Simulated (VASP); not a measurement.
# AlOs (Pm-3m) in VASP: a series of runs

Aim: see how the results for AlOs move with the level of theory and the settings. Levels: PBEsol, PBEsol+U. Tasks: single point, relaxation of cell and atoms.

All numbers are computed with VASP 6.6.1; they aren't measurements. Logs are shortened: lines on timing, memory, paths and dates and some standing lists are left out, and cuts for length are marked.

### 1 The cell of the first run

It takes space group Pm-3m (No. 221, cubic). Conventional cell: a = 2.993 Å, b = 2.993 Å, c = 2.993 Å, α = 90.00°, β = 90.00°, γ = 90.00°. Within 3.4 Å of Al (site symmetry m-3m) lie 8 Os at 2.59 Å and 6 Al at 2.99 Å. Within 3.4 Å of Os (site symmetry m-3m) lie 8 Al at 2.59 Å and 6 Os at 2.99 Å.

### 2 Single point, PBEsol

The input, INCAR:

```
PREC = Accurate
ENCUT = 520
EDIFF = 1E-7
ISMEAR = -1
SIGMA = 0.08
LREAL = F
LASPH = T
NELM = 100
ALGO = Normal
ISIF = 2
LWAVE = F
LCHARG = F
GGA = PS
NBANDS = 12
```

The input, KPOINTS:

```
Automatic mesh
0
Gamma
  10 10 10
```

The input, POSCAR:

```
AlOs
1.0
    2.9933143505      0.0000000000      0.0000000000
    0.0000000000      2.9933143505      0.0000000000
    0.0000000000      0.0000000000      2.9933143505
Al Os
1 1
Direct
    0.0000000000      0.0000000000      0.0000000000
    0.5000000000      0.5000000000      0.5000000000
```

Potentials or basis: VASP PAW PBE potentials, release 64 (Al, Os).

Started as:

```sh
cat potpaw_PBE.64/Al/POTCAR potpaw_PBE.64/Os/POTCAR > POTCAR
mpirun -np 1 vasp_std > vasp.out
```

OUTCAR:

```text
PREC = Accurate
   ENCUT = 520
   EDIFF = 1E-7
   ISMEAR = -1
   LREAL = F
   LASPH = T
   NELM = 100
   ISIF = 2
   GGA = PS

 ion  position               nearest neighbor table
   1  0.000  0.000  0.000-   2 2.59   2 2.59   2 2.59   2 2.59   2 2.59   2 2.59   2 2.59   2 2.59

   2  0.500  0.500  0.500-   1 2.59   1 2.59   1 2.59   1 2.59   1 2.59   1 2.59   1 2.59   1 2.59

  LATTYP: Found a simple cubic cell.
 ALAT       =     2.9933143505

  Lattice vectors:

 A1 = (   2.9933143505,   0.0000000000,   0.0000000000)
 A2 = (   0.0000000000,   2.9933143505,   0.0000000000)
 A3 = (   0.0000000000,   0.0000000000,   2.9933143505)

Analysis of symmetry for initial positions (statically):
=====================================================================
 Subroutine PRICEL returns:
 Original cell was already a primitive cell.

 Routine SETGRP: Setting up the symmetry group for a
 simple cubic supercell.

 Subroutine GETGRP returns: Found 48 space group operations
 (whereof 48 operations were pure point group operations)
 out of a pool of 48 trial point group operations.

The static configuration has the point symmetry O_h .

Analysis of symmetry for dynamics (positions and initial velocities):
=====================================================================
 Subroutine PRICEL returns:
 Original cell was already a primitive cell.

 Routine SETGRP: Setting up the symmetry group for a
 simple cubic supercell.

 Subroutine GETGRP returns: Found 48 space group operations
 (whereof 48 operations were pure point group operations)
 out of a pool of 48 trial point group operations.

The dynamic configuration has the point symmetry O_h .

 Subroutine INISYM returns: Found 48 space group operations
 (whereof 48 operations are pure point group operations),
 and found     1 'primitive' translations

----------------------------------------------------------------------------------------

                                     Primitive cell

  volume of cell :      26.8199

  direct lattice vectors                    reciprocal lattice vectors
     2.993314350  0.000000000  0.000000000     0.334077842  0.000000000  0.000000000
     0.000000000  2.993314350  0.000000000     0.000000000  0.334077842  0.000000000
     0.000000000  0.000000000  2.993314350     0.000000000  0.000000000  0.334077842

  length of vectors
     2.993314350  2.993314350  2.993314350     0.334077842  0.334077842  0.334077842

  position of ions in fractional coordinates (direct lattice)
     0.000000000  0.000000000  0.000000000
     0.500000000  0.500000000  0.500000000

  ion indices of the primitive-cell ions
   primitive index   ion index
                 1           1
                 2           2

----------------------------------------------------------------------------------------

 KPOINTS: Automatic mesh

Automatic generation of k-mesh.
 Grid dimensions read from file:
 generate k-points for:   10   10   10

 Generating k-lattice:

  Cartesian coordinates                     Fractional coordinates (reciprocal lattice)
     0.033407784  0.000000000  0.000000000     0.100000000  0.000000000  0.000000000
     0.000000000  0.033407784  0.000000000     0.000000000  0.100000000  0.000000000
     0.000000000  0.000000000  0.033407784     0.000000000  0.000000000  0.100000000

  Length of vectors
     0.033407784  0.033407784  0.033407784

  Shift w.r.t. Gamma in fractional coordinates (k-lattice)
     0.000000000  0.000000000  0.000000000

 Subroutine IBZKPT returns following result:
 ===========================================

 Found     56 irreducible k-points:

 Following reciprocal coordinates:
            Coordinates               Weight
  0.000000  0.000000  0.000000      1.000000
  0.100000  0.000000  0.000000      6.000000
  0.200000  0.000000  0.000000      6.000000
  0.300000  0.000000  0.000000      6.000000
  0.400000  0.000000  0.000000      6.000000
  0.500000  0.000000  0.000000      3.000000
[... 16 lines left out ...]
  0.200000  0.100000  0.100000     24.000000
  0.300000  0.100000  0.100000     24.000000
 [... further k-points ...]
   k-points           NKPTS =     56   k-points in BZ     NKDIM =     56   number of bands    NBANDS=     12
   number of dos      NEDOS =    301   number of ions     NIONS =      2
   total plane-waves  NPLWV =  13824
   dimension x,y,z NGX =    24 NGY =   24 NGZ =   24
   dimension x,y,z NGXF=    48 NGYF=   48 NGZF=   48
   ions per type =               1   1
   NGX,Y,Z   is equivalent  to a cutoff of  13.33, 13.33, 13.33 a.u.
   NGXF,Y,Z  is equivalent  to a cutoff of  26.66, 26.66, 26.66 a.u.
 SYSTEM =  unknown system
   PREC   = accura    normal or accurate (medium, high low for compatibility)
   ISTART =      0    job   : 0-new  1-cont  2-samecut
   ICHARG =      2    charge: 1-file 2-atom 10-const
   ISPIN  =      1    spin polarized calculation?
   LNONCOLLINEAR =      F non collinear calculations
   LSORBIT =      F    spin-orbit coupling
   LASPH  =      T    aspherical Exc in radial PAW
   ENCUT  =  520.0 eV  38.22 Ry    6.18 a.u.   5.57  5.57  5.57*2*pi/ulx,y,z
   NELM   =    100;   NELMIN=  2; NELMDL= -5     # of ELM steps
   EDIFF  = 0.1E-06   stopping-criterion for ELM
   LREAL  =      F    real-space projection
   EDIFFG = 0.1E-05   stopping-criterion for IOM
   NSW    =      0    number of steps for IOM
   IBRION =     -1    ionic relax: 0-MD 1-quasi-New 2-CG
   NFREE  =      0    steps in history (QN), initial steepest desc. (CG)
   ISIF   =      2    stress and relaxation
   ISYM   =      2    0-nonsym 1-usesym 2-fastsym
   POTIM  = 0.5000    time-step for ionic-motion
   TEBEG  =    0.0;   TEEND  =   0.0 temperature during run
   PSTRESS=    0.0 pullay stress
   NELECT =      11.0000    total number of electrons
   NUPDOWN=      -1.0000    fix difference up-down
   EMIN   =  10.00;   EMAX   =-10.00  energy-range for DOS
   EFERMI =   0.00;   METHOD = LEGACY
   ISMEAR =    -1;   SIGMA  =   0.08  broadening in eV -4-tet -1-fermi 0-gaus
   EFERMI_NEDOS =   21; number of points for ismear=-14 and -15
   IALGO  =     38    algorithm
   IMIX   =      4    mixing-type and parameters
     AMIX     =   0.40;   BMIX     =  1.00
     AMIX_MAG =   1.60;   BMIX_MAG =  1.00
  volume/ion in A,a.u.               =      13.41        90.49
  Fermi-wavevector in a.u.,A,eV,Ry     =   1.216336  2.298541 20.129441  1.479472
  Thomas-Fermi vector in A             =   2.351693
   LORBIT       =      0    0 simple, 1 ext, 2 COOP (PROOUT), +10 PAW based schemes
   GGA     = PS    functional components
   LHFCALC =     F    Hartree Fock is set to
   AEXX    =    0.0000 exact exchange contribution
   IVDW    =     0    specifies the selected vdW correction
   LEPSILON=     F    determine dielectric tensor
   LRPA    =     F    only Hartree local field effects (RPA)
 non-spin polarized calculation
  energy-cutoff  :      520.00
  volume of cell :       26.82
 maximum number of plane-waves:       739
 NGX is ok and might be reduce to    24
   NGX = 11   NGY = 11   NGZ = 11

 number of electron      11.0000001 magnetization

 Free energy of the ion-electron system (eV)
  ---------------------------------------------------
  ext. energy  EPLUGINS =         0.00000000
  ---------------------------------------------------
  free energy    TOTEN  =       -17.09241412 eV

  energy without entropy =      -17.06534254  energy(sigma->0) =      -17.07887833

 E-fermi :   8.9913     XC(G=0): -12.7366

 val. band max:        8.9723790125   @ k =   0.5000   0.4000   0.2000
 cond. band min:       8.9993469105   @ k =   0.1000   0.1000   0.0000
 fundamental gap:      0.0269678979
 Fermi energy:         8.9912621022

 k-point     1 :       0.0000    0.0000    0.0000
  band No.  band energies     occupation
      1      -2.0197      2.00000
      2       4.7274      2.00000
      3       4.7274      2.00000
      4       9.3750      0.01638
      5       9.3750      0.01638
      6       9.3750      0.01638
      7      14.5895      0.00000
      8      14.5895      0.00000
      9      14.5895      0.00000
     10      20.5250      0.00000
     11      20.5250      0.00000
     12      22.2411      0.00000

 k-point     2 :       0.1000    0.0000    0.0000
  band No.  band energies     occupation
      1      -1.8140      2.00000
      2       4.8022      2.00000
      3       4.8041      2.00000
      4       9.0534      0.62981
      5       9.0535      0.62978
      6       9.4063      0.01111
      7      13.7604      0.00000
      8      15.0468      0.00000
      9      15.0468      0.00000
     10      19.9156      0.00000
     11      20.9804      0.00000
     12      23.0665      0.00000

 k-point     3 :       0.2000    0.0000    0.0000
  band No.  band energies     occupation
      1      -1.2179      2.00000
      2       4.9029      2.00000
      3       5.0080      2.00000
      4       8.3728      1.99912
      5       8.3728      1.99912
      6       9.4895      0.00394
      7      12.3532      0.00000
      8      16.1325      0.00000
      9      16.1325      0.00000
     10      18.6113      0.00000
     11      21.3931      0.00000
     12      25.4462      0.00000
[... 286 lines left out ...]
 k-point    23 :       0.2000    0.1000    0.1000
  band No.  band energies     occupation
      1      -0.8247      2.00000
      2       5.0964      2.00000
      3       5.1644      2.00000
      4       7.9565      2.00000
      5       8.1069      1.99997
      6       8.8980      1.52490
      7      13.1232      0.00000
      8      15.5171      0.00000
      9      15.6114      0.00000
     10      19.6237      0.00000
     11      22.0004      0.00000
     12      25.0008      0.00000

 k-point    24 :       0.3000    0.1000    0.1000
  band No.  band energies     occupation
      1       0.0780      2.00000
      2       4.7824      2.00000
      3       5.4454      2.00000
      4       7.3817      2.00000
      5       7.6046      2.00000
      6       9.0219      0.81094
      7      12.0179      0.00000
      8      16.5481      0.00000
      9      16.5874      0.00000
     10      18.7471      0.00000
     11      22.5813      0.00000
     12      23.5173      0.00000

 [... further k-points ...]
[... 5 lines left out ...]
  --------------------------------------------------------------------------------------
  -------------------------------------------------------------------------------------
  Total        0.0837238      0.0837238      0.0837238      0.0000000     -0.0000000      0.0000000
  in kB        5.0015243      5.0015243      5.0015243      0.0000000     -0.0000000      0.0000000
  external PRESSURE =       5.0015243 kB  Pullay stress =       0.0000000 kB

 VOLUME and BASIS-vectors are now :
 -----------------------------------------------------------------------------
  energy-cutoff  :      520.00
  volume of cell :       26.82
      direct lattice vectors                 reciprocal lattice vectors
     2.993314350  0.000000000  0.000000000     0.334077842  0.000000000  0.000000000
     0.000000000  2.993314350  0.000000000     0.000000000  0.334077842  0.000000000
     0.000000000  0.000000000  2.993314350     0.000000000  0.000000000  0.334077842

 POSITION                                       TOTAL-FORCE (eV/Angst)
 -----------------------------------------------------------------------------------
      0.00000      0.00000      0.00000         0.000000      0.000000      0.000000
      1.49666      1.49666      1.49666         0.000000      0.000000      0.000000
 -----------------------------------------------------------------------------------
    total drift:                                0.000000     -0.000000     -0.000000

  FREE ENERGIE OF THE ION-ELECTRON SYSTEM (eV)
  ---------------------------------------------------
  free  energy   TOTEN  =       -17.0924141199 eV

  energy  without entropy=      -17.0653425384  energy(sigma->0) =      -17.07887833
```

It took 11 s on 1 thread of AMD EPYC 7R13 (Zen 3), shared host; peak memory 0.12 GiB.

What came out:

```
Free energy            : -17.0924 eV
Pressure               : 0.5 GPa
Band gap on the k mesh : zero (an odd number of electrons rules out a gap without spin polarisation)
```

Caveat: the PAW data sets were made with another functional, which shifts forces and pressure a little; spin-orbit coupling is left out, which moves the levels of the heavy elements.

### 3 Single point, PBEsol

The input, INCAR:

```
SYSTEM = AlOs
ALGO = Normal ; EDIFF = 1E-6
ENCUT = 520 ; GGA = PS
ISIF = 2 ; ISMEAR = -1
LASPH = .TRUE. ; LCHARG = .FALSE.
LREAL = .FALSE. ; LWAVE = .FALSE.
NBANDS = 12 ; NELM = 60
PREC = Accurate ; SIGMA = 0.08
```

The input, KPOINTS:

```
k-points
0
G
  10 10 10
  0 0 0
```

The input, POSCAR:

```
AlOs
1.0
    2.9933143506      0.0000000000      0.0000000000
    0.0000000000      2.9933143506      0.0000000000
    0.0000000000      0.0000000000      2.9933143506
Al Os
1 1
Direct
    0.0000000000      0.0000000000      0.0000000000
    0.5000000000      0.5000000000      0.5000000000
```

Potentials or basis: VASP PAW PBE potentials, release 64 (Al, Os).

Started as:

```sh
cat potpaw_PBE.64/Al/POTCAR potpaw_PBE.64/Os/POTCAR > POTCAR
mpirun -np 1 vasp_std > vasp.out
```

OUTCAR:

```text
SYSTEM = AlOs
   EDIFF = 1E-6
   ENCUT = 520
   GGA = PS
   ISIF = 2
   ISMEAR = -1
   LASPH = .TRUE.
   LREAL = .FALSE.
   NELM = 60
   PREC = Accurate

 ion  position               nearest neighbor table
   1  0.000  0.000  0.000-   2 2.59   2 2.59   2 2.59   2 2.59   2 2.59   2 2.59   2 2.59   2 2.59

   2  0.500  0.500  0.500-   1 2.59   1 2.59   1 2.59   1 2.59   1 2.59   1 2.59   1 2.59   1 2.59

  LATTYP: Found a simple cubic cell.
 ALAT       =     2.9933143506

  Lattice vectors:

 A1 = (   2.9933143506,   0.0000000000,   0.0000000000)
 A2 = (   0.0000000000,   2.9933143506,   0.0000000000)
 A3 = (   0.0000000000,   0.0000000000,   2.9933143506)

Analysis of symmetry for initial positions (statically):
=====================================================================
 Subroutine PRICEL returns:
 Original cell was already a primitive cell.

 Routine SETGRP: Setting up the symmetry group for a
 simple cubic supercell.

 Subroutine GETGRP returns: Found 48 space group operations
 (whereof 48 operations were pure point group operations)
 out of a pool of 48 trial point group operations.

The static configuration has the point symmetry O_h .

[... 166 lines left out ...]

 k-point     1 :       0.0000    0.0000    0.0000
  band No.  band energies     occupation
      1      -2.0197      2.00000
      2       4.7274      2.00000
      3       4.7274      2.00000
      4       9.3751      0.01637
      5       9.3751      0.01637
      6       9.3751      0.01637
      7      14.5896      0.00000
      8      14.5896      0.00000
      9      14.5896      0.00000
     10      20.5249      0.00000
     11      20.5249      0.00000
     12      22.2411      0.00000
[... 331 lines left out ...]
 k-point    24 :       0.3000    0.1000    0.1000
  band No.  band energies     occupation
      1       0.0780      2.00000
      2       4.7824      2.00000
      3       5.4455      2.00000
      4       7.3818      2.00000
      5       7.6047      2.00000
      6       9.0220      0.81079
      7      12.0180      0.00000
      8      16.5482      0.00000
      9      16.5874      0.00000
     10      18.7471      0.00000
     11      22.5813      0.00000
     12      23.5173      0.00000

 [... further k-points ...]
[... 5 lines left out ...]
  --------------------------------------------------------------------------------------
  -------------------------------------------------------------------------------------
  Total        0.0815505      0.0815505      0.0815505      0.0000000     -0.0000000      0.0000000
  in kB        4.8716985      4.8716985      4.8716985      0.0000000     -0.0000000      0.0000000
  external PRESSURE =       4.8716985 kB  Pullay stress =       0.0000000 kB

 VOLUME and BASIS-vectors are now :
 -----------------------------------------------------------------------------
  energy-cutoff  :      520.00
  volume of cell :       26.82
      direct lattice vectors                 reciprocal lattice vectors
     2.993314351  0.000000000  0.000000000     0.334077842  0.000000000  0.000000000
     0.000000000  2.993314351  0.000000000     0.000000000  0.334077842  0.000000000
     0.000000000  0.000000000  2.993314351     0.000000000  0.000000000  0.334077842

 POSITION                                       TOTAL-FORCE (eV/Angst)
 -----------------------------------------------------------------------------------
      0.00000      0.00000      0.00000         0.000000      0.000000      0.000000
      1.49666      1.49666      1.49666         0.000000      0.000000      0.000000
 -----------------------------------------------------------------------------------
    total drift:                                0.000000     -0.000000     -0.000000

  FREE ENERGIE OF THE ION-ELECTRON SYSTEM (eV)
  ---------------------------------------------------
  free  energy   TOTEN  =       -17.0924142623 eV

  energy  without entropy=      -17.0653432900  energy(sigma->0) =      -17.07887878
```

OSZICAR:

```text
N       E                     dE             d eps       ncg     rms          rms(c)
DAV:   1     0.391657185743E+02    0.39166E+02   -0.44362E+03  1360   0.741E+02
DAV:   2    -0.155511167541E+02   -0.54717E+02   -0.49124E+02  1424   0.206E+02
DAV:   3    -0.179295319760E+02   -0.23784E+01   -0.23204E+01  1700   0.362E+01
DAV:   4    -0.179512971194E+02   -0.21765E-01   -0.21734E-01  1476   0.411E+00
DAV:   5    -0.179516660860E+02   -0.36897E-03   -0.36896E-03  1696   0.524E-01    0.154E+01
DAV:   6    -0.171757824271E+02    0.77588E+00   -0.23453E+00  1768   0.113E+01    0.428E+00
DAV:   7    -0.171161670608E+02    0.59615E-01   -0.65637E-02  1412   0.191E+00    0.244E+00
DAV:   8    -0.170924277881E+02    0.23739E-01   -0.15047E-02  1540   0.808E-01    0.302E-01
DAV:   9    -0.170924179601E+02    0.98280E-05   -0.34023E-04  1556   0.154E-01    0.123E-01
DAV:  10    -0.170924143794E+02    0.35807E-05   -0.27980E-05  1544   0.328E-02    0.688E-03
DAV:  11    -0.170924142623E+02    0.11709E-06   -0.75492E-07  1136   0.846E-03
   1 F= -.17092414E+02 E0= -.17078879E+02  d E =-.270710E-01
```

Run time: 10 s. Hardware: 1 thread of AMD EPYC 7R13 (Zen 3), shared host; peak memory 0.12 GiB.

Results:

* Free energy: -17.0924 eV
* Pressure: 0.5 GPa
* Band gap on the k mesh: zero (an odd number of electrons rules out a gap without spin polarisation)

Levels at points of the mesh, in eV from the Fermi level:
| k point | band 2 | band 3 | band 4 | band 5 | band 6 | band 7 | band 8 | band 9 | band 10 | band 11 |
| --- | --- | --- | --- | --- | --- | --- | --- | --- | --- | --- |
| (0.00, 0.00, 0.00) | -4.26 | -4.26 | 0.38 | 0.38 | 0.38 | 5.60 | 5.60 | 5.60 | 11.53 | 11.53 |
| (0.50, 0.00, 0.00) | -5.98 | -3.36 | -1.89 | -1.89 | 0.73 | 2.57 | 7.03 | 10.52 | 10.52 | 12.82 |
| (0.50, 0.50, 0.00) | -4.17 | -1.91 | -1.91 | -1.35 | -1.35 | 2.15 | 4.41 | 7.34 | 10.25 | 13.98 |
| (0.50, 0.50, 0.50) | -5.31 | -5.31 | 2.24 | 2.28 | 2.28 | 3.47 | 3.47 | 3.47 | 8.61 | 9.84 |

Caveat: the PAW data sets were made with another functional, which shifts forces and pressure a little; spin-orbit coupling is left out, which moves the levels of the heavy elements.

[end of part 1 of 2]
